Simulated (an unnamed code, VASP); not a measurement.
**WSe2: VASP beside the unnamed code**

Wanted: the spread between two codes on one cell, functional and k mesh. Of the first pair: The structure shown is the start of the unnamed-code relaxation below; VASP solves that cell, so the two are compared at the walk's first step.

Method: plane waves, with VASP 6.6.1 beside it; PBE with D3(BJ), spin-orbit coupling, in the unnamed code.

## 1. The starting structure

Symmetry: P6_3/mmc, No. 194, hexagonal system. Conventional cell: a = 3.262 Å, b = 3.262 Å, c = 12.720 Å, α = 90.00°, β = 90.00°, γ = 120.00°. Nearest to W lie 6 Se at 2.52 Å. Nearest to Se lie 3 W at 2.52 Å. Farther neighbours and most contacts between anions are not listed.

## 2. The unnamed code: relaxation, PBE with D3(BJ), spin-orbit coupling

The unnamed code runs on its PAW fully relativistic soft_1 files.

The two programs are compared at the cell with which this relaxation starts, whose forces are those of its first step.

Input file input.yaml:

```yaml
crystal:
  lattice:
    - [3.2621183954, 0.0, 0.0]
    - [-1.6310591977, 2.8250774006, 0.0]
    - [0.0, 0.0, 12.7195635917]
  atoms:
    - { symbol: W, position: [0.3333333333, 0.6666666667, 0.25] }
    - { symbol: W, position: [0.6666666667, 0.3333333333, 0.75] }
    - { symbol: Se, position: [0.3333333333, 0.6666666667, 0.618188907] }
    - { symbol: Se, position: [0.6666666667, 0.3333333333, 0.118188907] }
    - { symbol: Se, position: [0.3333333333, 0.6666666667, 0.881811093] }
    - { symbol: Se, position: [0.6666666667, 0.3333333333, 0.381811093] }
kpoints:
  mp_grid: { grid: [9, 9, 2] }
hamiltonian:
  xc: pbe
  dispersion: d3bj
  pseudopotentials: { kind: paw_fr, paw: { folder: soft_1 } }
scf:
  occupations: { method: fixed }
output:
  forces: true
  stress: true
  eigenvalues: true
magnetization:
  noncollinear: true
  spin_orbit: true
relax:
  adjacent_minimum: "off"
  f_tol: 0.001
  max_steps: 60
  cell: { stress_tol: 0.01, fix: [volume] }
```

Launch:

```
$ dft run input.yaml --threads 4 --pin off --max-ram 8192MiB --backend cpu --events-out ev --progress --plain --runs-dir out
```

Numbers of over 12 decimals in the logs are rounded to 6 here.

The program printed:

```text
Engine: dft, aarch64-unknown-linux-gnu
Pseudopotentials: kind: paw_fr
Pseudopotential: W, paw, valence charge 14, recommended cutoff 420 eV (normal), soft_1/W.paw
Pseudopotential: Se, paw, valence charge 16, recommended cutoff 420 eV (normal), soft_1/Se.paw
Functional definition: PBE
  parameter kappa = 0.804
  parameter beta = 0.066725
  exchange = pbe_x(kappa = kappa, mu = beta*pi^2/3)
  correlation = pbe_c(beta = beta)
non-collinear run that drives no moment, with spin-orbit: no starting moment large enough to seed its density (crystal.atoms[].spin), no starting occupations that ask for one, no magnetisation constraint and no magnetic field, so the semilocal B_xc is pinned to zero
Crystal: 6 atoms, lattice volume = 117.220 Å³
Basis set: ecut = 420 eV, 2347 PW (Γ), exchange–correlation on 48×48×180 points (8 copies of the dense FFT grid, shifted against one another)
Bands: 112, of which v1, the nominal top of the filled ones, is band 92 counted from 1 (91 counted from 0)
Symmetry: 24 space group operations + 24 with time reversal
Magnetic group: BNS 194.264 (UNI 1494), of the structure as read, at distance tolerance 4.9e-5 Å
k-points: 24 of 162
Projection manifold: j_resolved (fully-relativistic pseudo-atomic orbitals)
Non-local potential: W, projectors of the file, resolved by j, l = 0: 3, l = 1: 4, l = 2: 4, l = 3: 2
Non-local potential: Se, projectors of the file, resolved by j, l = 0: 2, l = 1: 4, l = 2: 6, l = 3: 2
PAW form: soft (Blöchl's): semilocal exchange-correlation on the pseudo side does not see the compensation charge
PAW one-centre angular grid: W, 590 points (default); XC on 64 Gauss nodes
PAW one-centre angular grid: Se, 590 points (default); XC on 96 Gauss nodes
Initial density: superposition of atomic densities (chi_scale 0.1, normalization cell, long waves kept (reshape's long-wave potential 0.03 eV rms))
Initial wavefunctions: pseudopotential atomic-orbital guess
Functional: x = pbe(κ = 0.804, μ = 0.219515), c = pbe(β = 0.066725)
SCF iter   1: F=—  HF=-42705.187968 eV  |F-HF|=—  |Δ(HF+E_count)|=         —  Δρ=3.69e-2  dr2=5.58e0  dr2_m=0.00e0 (ungated)  ethr=3.10e-3  |M|=0.00e0 ∫|m|=0.00e0 μB  |m|>n=0.0e0 m-floor=0.0e0 τ_xc=0.0e0  β_m=0.30  ⟨swp⟩=4.1  Hψ=5537  notcnv=0  defer=318
preconditioner: auto → Resta (q_TF=auto, 2.620 Å⁻¹)  ε∞=6.1  [insulator: Δε(μ)=0.818 eV  Ē_g=9.123 eV  n_scr=40 (ndim 8)  ℏωp=20.6 eV  f_vac=0.012  ε∞_Penn≈6.1]
spin=Noncollinear: Resta preconditioning applied to the charge; magnetization (m_x, m_y, m_z) channels mix plain (no charge-response kernel on spin).
SCF iter   2: F=—  HF=-42704.570497 eV  |F-HF|=—  |Δ(HF+E_count)|=   6.17e-1  Δρ=2.67e-2  dr2=1.96e0  dr2_m=0.00e0 (ungated)  ethr=3.10e-3  |M|=0.00e0 ∫|m|=0.00e0 μB  |m|>n=0.0e0 m-floor=0.0e0 τ_xc=0.0e0  β_m=0.52  ⟨swp⟩=2.0  Hψ=1632  notcnv=0  defer=334
[...]
k-point 1: bands = [... 88 lower, 13.1265, 13.1265, 13.1265, 13.1265, 15.7380, 15.7380, 15.7380, 15.7380, ... 16 higher]
  k-point 2: bands = [... 88 lower, 12.4693, 12.4693, 12.9759, 12.9759, 15.3806, 15.3806, 15.5734, 15.5734, ... 16 higher]
  k-point 23: bands = [... 88 lower, 12.6668, 12.6668, 13.1005, 13.1005, 14.5987, 14.5987, 14.6493, 14.6493, ... 16 higher]
--- Relaxed structure (5 steps of the walk, 3 accepted, 1 SCFs on fresh bases) ---
  F+E_penalty+E_count = -42704.13804992 eV   max|allowed force component| = 4.270e-5 eV/Å   (the final SCF, on the basis selected at the relaxed cell)
  cell:  # Å, volume = 117.2202 Å³
    - [3.269646, 0.0, 0.0]
    - [-1.634823, 2.831597, 0.0]
    - [0.0, 0.0, 12.661062]
  atoms:
    - { symbol: W, position: [0.333333, 0.666667, 0.250000] }
    - { symbol: W, position: [0.666667, 0.333333, 0.75] }
    - { symbol: Se, position: [0.333333, 0.666667, 0.616821] }
    - { symbol: Se, position: [0.666667, 0.333333, 0.116821] }
    - { symbol: Se, position: [0.333333, 0.666667, 0.883179] }
    - { symbol: Se, position: [0.666667, 0.333333, 0.383179] }
```

Elapsed: 1.7 min, on 4 threads of Arm Neoverse V2, shared host; peak memory 1.3 GiB.

## 3. VASP: single point, PBE with D3(BJ), spin-orbit coupling, start cell, pair 1

The same cell, functional and mesh now go to VASP, with its own data sets.

Lines of VASP's logs that name or quote its potential files are left out.

Input file INCAR:

```
SYSTEM = WSe2
PREC = Accurate
ENCUT = 520
EDIFF = 1E-06
NELM = 200
ISMEAR = 0
SIGMA = 0.01
LREAL = .FALSE.
ALGO = Normal
GGA = PE
IVDW = 12
LNONCOLLINEAR = .TRUE.
MAGMOM = 0 0 0 0 0 0 0 0 0 0 0 0 0 0 0 0 0 0
NBANDS = 48
GGA_COMPAT = .FALSE.
LASPH = .TRUE.
LSORBIT = .TRUE.
LMAXMIX = 4
LORBIT = 11
LWAVE = .FALSE.
LCHARG = .FALSE.
ISIF = 2
EFERMI = MIDGAP
KPAR = 2
```

Input file POSCAR:

```
WSe2
1.0
    3.2621180000      0.0000000000      0.0000000000
   -1.6310590000      2.8250770000      0.0000000000
    0.0000000000      0.0000000000     12.7195640000
W Se
2 4
Direct
    0.3333333923      0.6666667847      0.2500000000
    0.6666666077      0.3333332153      0.7500000000
    0.3333333923      0.6666667847      0.6181888782
    0.6666666077      0.3333332153      0.1181888782
    0.3333333923      0.6666667847      0.8818110432
    0.6666666077      0.3333332153      0.3818110432
```

Input file KPOINTS:

```
Automatic mesh
0
Gamma
9 9 2
0 0 0
```

Potentials, in the order of the species: W and Se (PBE family, release 64).

Launch:

```
$ mpirun -np 2 vasp_ncl
```

The program printed:

```text
[banner, memory and clock lines left out]
running    2 mpi-ranks, on    1 nodes
 distrk:  each k-point on    1 cores,    2 groups
 distr:  one band on    1 cores,    1 groups

 POSCAR found type information on POSCAR W Se
 POSCAR found :  2 types and       6 ions
 LDA part: xc-table for (Slater+PW92), standard interpolation
 POSCAR, INCAR and KPOINTS ok, starting setup
 FFT: planning ... GRIDC
 FFT: planning ... GRID_SOFT
 FFT: planning ... GRID
 WAVECAR not read
 entering main loop
       N       E                     dE             d eps       ncg     rms          rms(c)
DAV:   1     0.194353038290E+03    0.19435E+03   -0.15694E+04  2304   0.132E+03
DAV:   2    -0.267019807349E+02   -0.22106E+03   -0.21108E+03  2992   0.276E+02
DAV:   3    -0.448999127636E+02   -0.18198E+02   -0.17924E+02  2888   0.770E+01
DAV:   4    -0.454449487881E+02   -0.54504E+00   -0.54126E+00  3272   0.135E+01
DAV:   5    -0.454552038213E+02   -0.10255E-01   -0.10235E-01  2984   0.168E+00    0.323E+01
DAV:   6    -0.439666706517E+02    0.14885E+01   -0.67938E+00  3320   0.130E+01    0.132E+01
DAV:   7    -0.437116234384E+02    0.25505E+00   -0.35478E+00  2992   0.102E+01    0.797E+00
DAV:   8    -0.435587350581E+02    0.15289E+00   -0.44134E-01  3064   0.426E+00    0.102E+00
DAV:   9    -0.435544799655E+02    0.42551E-02   -0.69796E-02  3048   0.137E+00    0.493E-01
DAV:  10    -0.435536958712E+02    0.78409E-03   -0.69614E-03  3000   0.476E-01    0.258E-01
DAV:  11    -0.435535174060E+02    0.17847E-03   -0.14378E-03  3048   0.196E-01    0.143E-01
DAV:  12    -0.435535355626E+02   -0.18157E-04   -0.20002E-04  2920   0.764E-02    0.705E-02
DAV:  13    -0.435535506294E+02   -0.15067E-04   -0.20872E-05  2976   0.246E-02    0.400E-02
DAV:  14    -0.435535540958E+02   -0.34664E-05   -0.37600E-06  2728   0.106E-02    0.175E-02
DAV:  15    -0.435535547494E+02   -0.65360E-06   -0.36290E-06  2824   0.945E-03
   1 F= -.46453267E+02 E0= -.46453267E+02  d E =0.000000E+00  mag=    -0.0000    -0.0000    -0.0000
```

From OUTCAR (step 3):

```text
ion  position               nearest neighbor table
   1  0.333  0.667  0.250-   6 2.52   4 2.52   6 2.52   6 2.52   4 2.52   4 2.52
   2  0.667  0.333  0.750-   5 2.52   3 2.52   5 2.52   5 2.52   3 2.52   3 2.52
   3  0.333  0.667  0.618-   2 2.52   2 2.52   2 2.52
   4  0.667  0.333  0.118-   1 2.52   1 2.52   1 2.52
   5  0.333  0.667  0.882-   2 2.52   2 2.52   2 2.52
   6  0.667  0.333  0.382-   1 2.52   1 2.52   1 2.52

  LATTYP: Found a hexagonal cell.
 ALAT       =     3.2621180000
 C/A-ratio  =     3.8991734818

 Subroutine GETGRP returns: Found 24 space group operations
 (whereof 12 operations were pure point group operations)

The static configuration has the point symmetry D_3d.
 The point group associated with its full space group is D_6h.

 Found     24 irreducible k-points:

   k-points           NKPTS =     24   k-points in BZ     NKDIM =     24   number of bands    NBANDS=     48

   dimension x,y,z NGX =    24 NGY =   24 NGZ =   96
   dimension x,y,z NGXF=    48 NGYF=   48 NGZF=  192

   ENCUT  =  520.0 eV  38.22 Ry    6.18 a.u.   6.07  6.07 23.65*2*pi/ulx,y,z

   NELECT =      36.0000    total number of electrons

 k-points in reciprocal lattice and weights: Automatic mesh
   0.00000000  0.00000000  0.00000000       0.006
   0.11111111 -0.00000000  0.00000000       0.037
   0.22222222  0.00000000  0.00000000       0.037
   0.33333333  0.00000000  0.00000000       0.037
   0.44444444  0.00000000  0.00000000       0.037
   0.11111111  0.11111111  0.00000000       0.037
   0.22222222  0.11111111  0.00000000       0.074
   0.33333333  0.11111111  0.00000000       0.074
   0.44444444  0.11111111  0.00000000       0.037
[...]
0.33333333  0.22222222  0.50000000       0.074
   0.33333333  0.33333333  0.50000000       0.012

 average (electrostatic) potential at core
       1 -40.2480       2 -40.2480       3 -52.8972       4 -52.8972       5 -52.8972
       6 -52.8972

 E-fermi :   6.2351

 k-point     1 :       0.0000    0.0000    0.0000
  band No.  band energies     occupation
    ...
     32       4.5947      1.00000
     33       4.7726      1.00000
     34       4.7726      1.00000
     35       5.7754      1.00000
     36       5.7754      1.00000
     37       8.2196      0.00000
     38       8.2196      0.00000
     39       8.2916      0.00000
     40       8.2916      0.00000
     41       8.4187      0.00000
    ...

 k-point     2 :       0.1111   -0.0000    0.0000
  band No.  band energies     occupation
    ...
     32       4.5690      1.00000
     33       4.9221      1.00000
     34       4.9221      1.00000
     35       5.4276      1.00000
     36       5.4276      1.00000
     37       7.8744      0.00000
     38       7.8744      0.00000
     39       8.0602      0.00000
     40       8.0602      0.00000
     41       8.1369      0.00000
    ...

 k-point     3 :       0.2222    0.0000    0.0000
  band No.  band energies     occupation
    ...
     32       4.3789      1.00000
     33       4.4561      1.00000
     34       4.4561      1.00000
     35       4.6178      1.00000
     36       4.6178      1.00000
     37       7.0519      0.00000
     38       7.0519      0.00000
     39       7.7547      0.00000
     40       7.7547      0.00000
     41       7.8232      0.00000
    ...

 Edisp (eV)   -2.89971

  Total       1.23775     1.23775     1.54387    -0.00000     0.00000    -0.00000
  in kB      16.91773    16.91773    21.10181    -0.00000     0.00000    -0.00000
  external pressure =       18.31 kB  Pullay stress =        0.00 kB

  energy-cutoff  :      520.00
  volume of cell :      117.22
      direct lattice vectors                 reciprocal lattice vectors
     3.262118000  0.000000000  0.000000000     0.306549303  0.176986326  0.000000000
    -1.631059000  2.825077000  0.000000000     0.000000000  0.353972653  0.000000000
     0.000000000  0.000000000 12.719564000     0.000000000  0.000000000  0.078619047

 POSITION                                       TOTAL-FORCE (eV/Angst)
 -----------------------------------------------------------------------------------
     -0.00000      1.88339      3.17989         0.000000     -0.000000      0.000000
      1.63106      0.94169      9.53967         0.000000     -0.000000      0.000000
     -0.00000      1.88339      7.86309         0.000000     -0.000000     -0.210499
      1.63106      0.94169      1.50331         0.000000      0.000000     -0.210499
     -0.00000      1.88339     11.21625        -0.000000     -0.000000      0.210499
      1.63106      0.94169      4.85647        -0.000000      0.000000      0.210499
 -----------------------------------------------------------------------------------
    total drift:                               -0.000007     -0.000000      0.000682

  FREE ENERGIE OF THE ION-ELECTRON SYSTEM (eV)
  ---------------------------------------------------
  free  energy   TOTEN  =       -46.4532670253 eV

  energy  without entropy=      -46.4532670253  energy(sigma->0) =      -46.45326703

 Spin-Orbit-Coupling matrix elements
 Ion:    1  E_soc:     -0.3309483
 Ion:    2  E_soc:     -0.3309483
 Ion:    3  E_soc:     -0.0434234
 Ion:    4  E_soc:     -0.0434234
 Ion:    5  E_soc:     -0.0434234
 Ion:    6  E_soc:     -0.0434234

 total charge
# of ion       s       p       d       tot
------------------------------------------
    1        0.544   0.644   4.213   5.402
    2        0.544   0.644   4.213   5.402
    3        1.478   2.359   0.074   3.910
    4        1.478   2.359   0.074   3.910
    5        1.478   2.359   0.074   3.910
    6        1.478   2.359   0.074   3.910
--------------------------------------------------
tot          7.000  10.723   8.720  26.442

 magnetization (x)
# of ion       s       p       d       tot
------------------------------------------
    1       -0.000   0.000   0.000   0.000
    2        0.000  -0.000   0.000   0.000
    3        0.000   0.000   0.000   0.000
    4       -0.000   0.000   0.000  -0.000
    5       -0.000   0.000  -0.000  -0.000
    6        0.000   0.000   0.000   0.000
--------------------------------------------------
tot          0.000  -0.000   0.000   0.000

 magnetization (y)
# of ion       s       p       d       tot
------------------------------------------
    1        0.000  -0.000   0.000   0.000
    2        0.000   0.000   0.000   0.000
    3        0.000   0.000  -0.000  -0.000
    4        0.000   0.000   0.000   0.000
    5        0.000   0.000   0.000   0.000
    6        0.000   0.000   0.000   0.000
--------------------------------------------------
tot          0.000   0.000   0.000   0.000

 magnetization (z)
# of ion       s       p       d       tot
------------------------------------------
    1        0.000   0.000   0.000   0.000
    2        0.000   0.000   0.000   0.000
    3        0.000   0.000   0.000   0.000
    4        0.000   0.000   0.000   0.000
    5        0.000   0.000   0.000   0.000
    6        0.000   0.000   0.000   0.000
--------------------------------------------------
tot          0.000   0.000   0.000   0.000

[... 3 further parts left out ...]
```

The run ends at a pressure of 1.83 GPa, with forces up to 0.21 eV/Å.

## 4. Differences

Known differences besides the potentials themselves: spin-orbit coupling enters by fully relativistic files in the unnamed code and inside the spheres in VASP; fixed occupations in the unnamed code, narrow Gaussian smearing in VASP; the data sets hold 92 valence electrons in the unnamed code (on its PAW fully relativistic soft_1 files) and 36 in VASP; the cutoff is 420 eV in the unnamed code and 520 eV in VASP. Total energies have different zeros and are not compared.

Forces (eV/Å; atoms numbered as in POSCAR):

```tsv
atom	unnamed code x, y, z	VASP x, y, z
W1	0.000, 0.000, 0.000	0.000, 0.000, 0.000
W2	0.000, 0.000, 0.000	0.000, 0.000, 0.000
Se3	0.000, 0.000, -0.248	0.000, 0.000, -0.210
Se4	0.000, 0.000, -0.248	0.000, 0.000, -0.210
Se5	0.000, 0.000, 0.248	0.000, 0.000, 0.210
Se6	0.000, 0.000, 0.248	0.000, 0.000, 0.210
```

The forces differ by 18 meV/Å r.m.s., which is 17.9 % of the r.m.s. force of 0.099 eV/Å (both taken over all components).

## 5. The unnamed code: relaxation, PBE with D3(BJ), spin-orbit coupling

This run makes the geometry at which the two programs are then compared.

The structure compared here is the end of the unnamed-code relaxation.

This is the run of step 2 again, met here at its other cell.

## 6. VASP: single point, PBE with D3(BJ), spin-orbit coupling, cell relaxed in part, pair 2

The same cell, functional and mesh now go to VASP, with its own data sets.

Changes to INCAR since step 3:

```diff
@@ -2,3 +2,3 @@
 PREC = Accurate
-ENCUT = 520
+ENCUT = 600
 EDIFF = 1E-06
```

Input file POSCAR:

```
WSe2
1.0
    3.2696462255      0.0000000000      0.0000000000
   -1.6348231127      2.8315966927      0.0000000000
    0.0000000000      0.0000000000     12.6610615512
W Se
2 4
Direct
    0.3333333333      0.6666666667      0.2500000000
    0.6666666667      0.3333333333      0.7500000000
    0.3333333333      0.6666666667      0.6168209352
    0.6666666667      0.3333333333      0.1168209352
    0.3333333333      0.6666666667      0.8831790648
    0.6666666667      0.3333333333      0.3831790648
```

KPOINTS is that of step 3.

Launch:

```
$ mpirun -np 2 vasp_ncl
```

The program printed:

```text
[... set-up lines as in an earlier step ...]
 entering main loop
       N       E                     dE             d eps       ncg     rms          rms(c)
DAV:   1     0.208259388425E+03    0.20826E+03   -0.17008E+04  2304   0.148E+03
DAV:   2    -0.249245655687E+02   -0.23318E+03   -0.22283E+03  2984   0.292E+02
DAV:   3    -0.448920951177E+02   -0.19968E+02   -0.19626E+02  2944   0.806E+01
DAV:   4    -0.454853562983E+02   -0.59326E+00   -0.58976E+00  3288   0.142E+01
[...]
DAV:  12    -0.435599819858E+02   -0.17392E-04   -0.21612E-04  2904   0.791E-02    0.714E-02
DAV:  13    -0.435599973069E+02   -0.15321E-04   -0.21921E-05  2960   0.253E-02    0.398E-02
DAV:  15    -0.435600010126E+02   -0.59355E-06   -0.34881E-06  2776   0.932E-03
   1 F= -.46460598E+02 E0= -.46460598E+02  d E =0.000000E+00  mag=     0.0000    -0.0000    -0.0000
```

OUTCAR, selected parts (step 6):

```text
 Edisp (eV)   -2.90060

  Total       0.29434     0.29434     0.28264     0.00000    -0.00000    -0.00000
  in kB       4.02305     4.02305     3.86309     0.00000    -0.00000    -0.00000
  external pressure =        3.97 kB  Pullay stress =        0.00 kB

 POSITION                                       TOTAL-FORCE (eV/Angst)
 -----------------------------------------------------------------------------------
     -0.00000      1.88773      3.16527         0.000000     -0.000000     -0.000000
      1.63482      0.94387      9.49580        -0.000000      0.000000     -0.000000
     -0.00000      1.88773      7.80961         0.000000     -0.000000      0.041137
      1.63482      0.94387      1.47908        -0.000000      0.000000      0.041137
     -0.00000      1.88773     11.18198        -0.000000     -0.000000     -0.041137
      1.63482      0.94387      4.85145         0.000000      0.000000     -0.041137
 -----------------------------------------------------------------------------------
    total drift:                                0.000000     -0.000000      0.000000

  FREE ENERGIE OF THE ION-ELECTRON SYSTEM (eV)
  ---------------------------------------------------
  free  energy   TOTEN  =       -46.4605977079 eV

  energy  without entropy=      -46.4605977079  energy(sigma->0) =      -46.46059771

 magnetization (x)
# of ion       s       p       d       tot
------------------------------------------
    1       -0.000   0.000   0.000   0.000
    2       -0.000  -0.000  -0.000  -0.000
    3        0.000  -0.000   0.000  -0.000
    4       -0.000   0.000   0.000   0.000
    5       -0.000   0.000   0.000   0.000
    6       -0.000  -0.000   0.000  -0.000
--------------------------------------------------
tot         -0.000  -0.000   0.000  -0.000

 magnetization (y)
# of ion       s       p       d       tot
------------------------------------------
    1        0.000  -0.000   0.000  -0.000
    2       -0.000   0.000  -0.000  -0.000
    3        0.000   0.000   0.000   0.000
    4        0.000   0.000   0.000   0.000
    5        0.000   0.000   0.000   0.000
    6        0.000   0.000   0.000   0.000
--------------------------------------------------
tot          0.000   0.000  -0.000   0.000

[... 2 parts as in an earlier step ...]

[... 2 further parts left out ...]
[key lines of the parts left out:]
E-fermi :   6.2254
```

The run ends at a pressure of 0.40 GPa, with forces up to 0.041 eV/Å.

(Continued in part 2 of 2.)

[Lines on the potential files, build, host, timing and source positions are cut from VASP's logs without a mark.]

[Logs are printed without paths, hosts, clocks, repeated set-up lines and the standing remarks that a program may print on its own settings, such as how far it seeks lower states.]

[Hosts, paths, dates, database ids (printed as entryN), source tags and the programs' standing remarks are cut or masked in the printed files.]

[VASP runs that did not converge can be left out without a line of their own.]
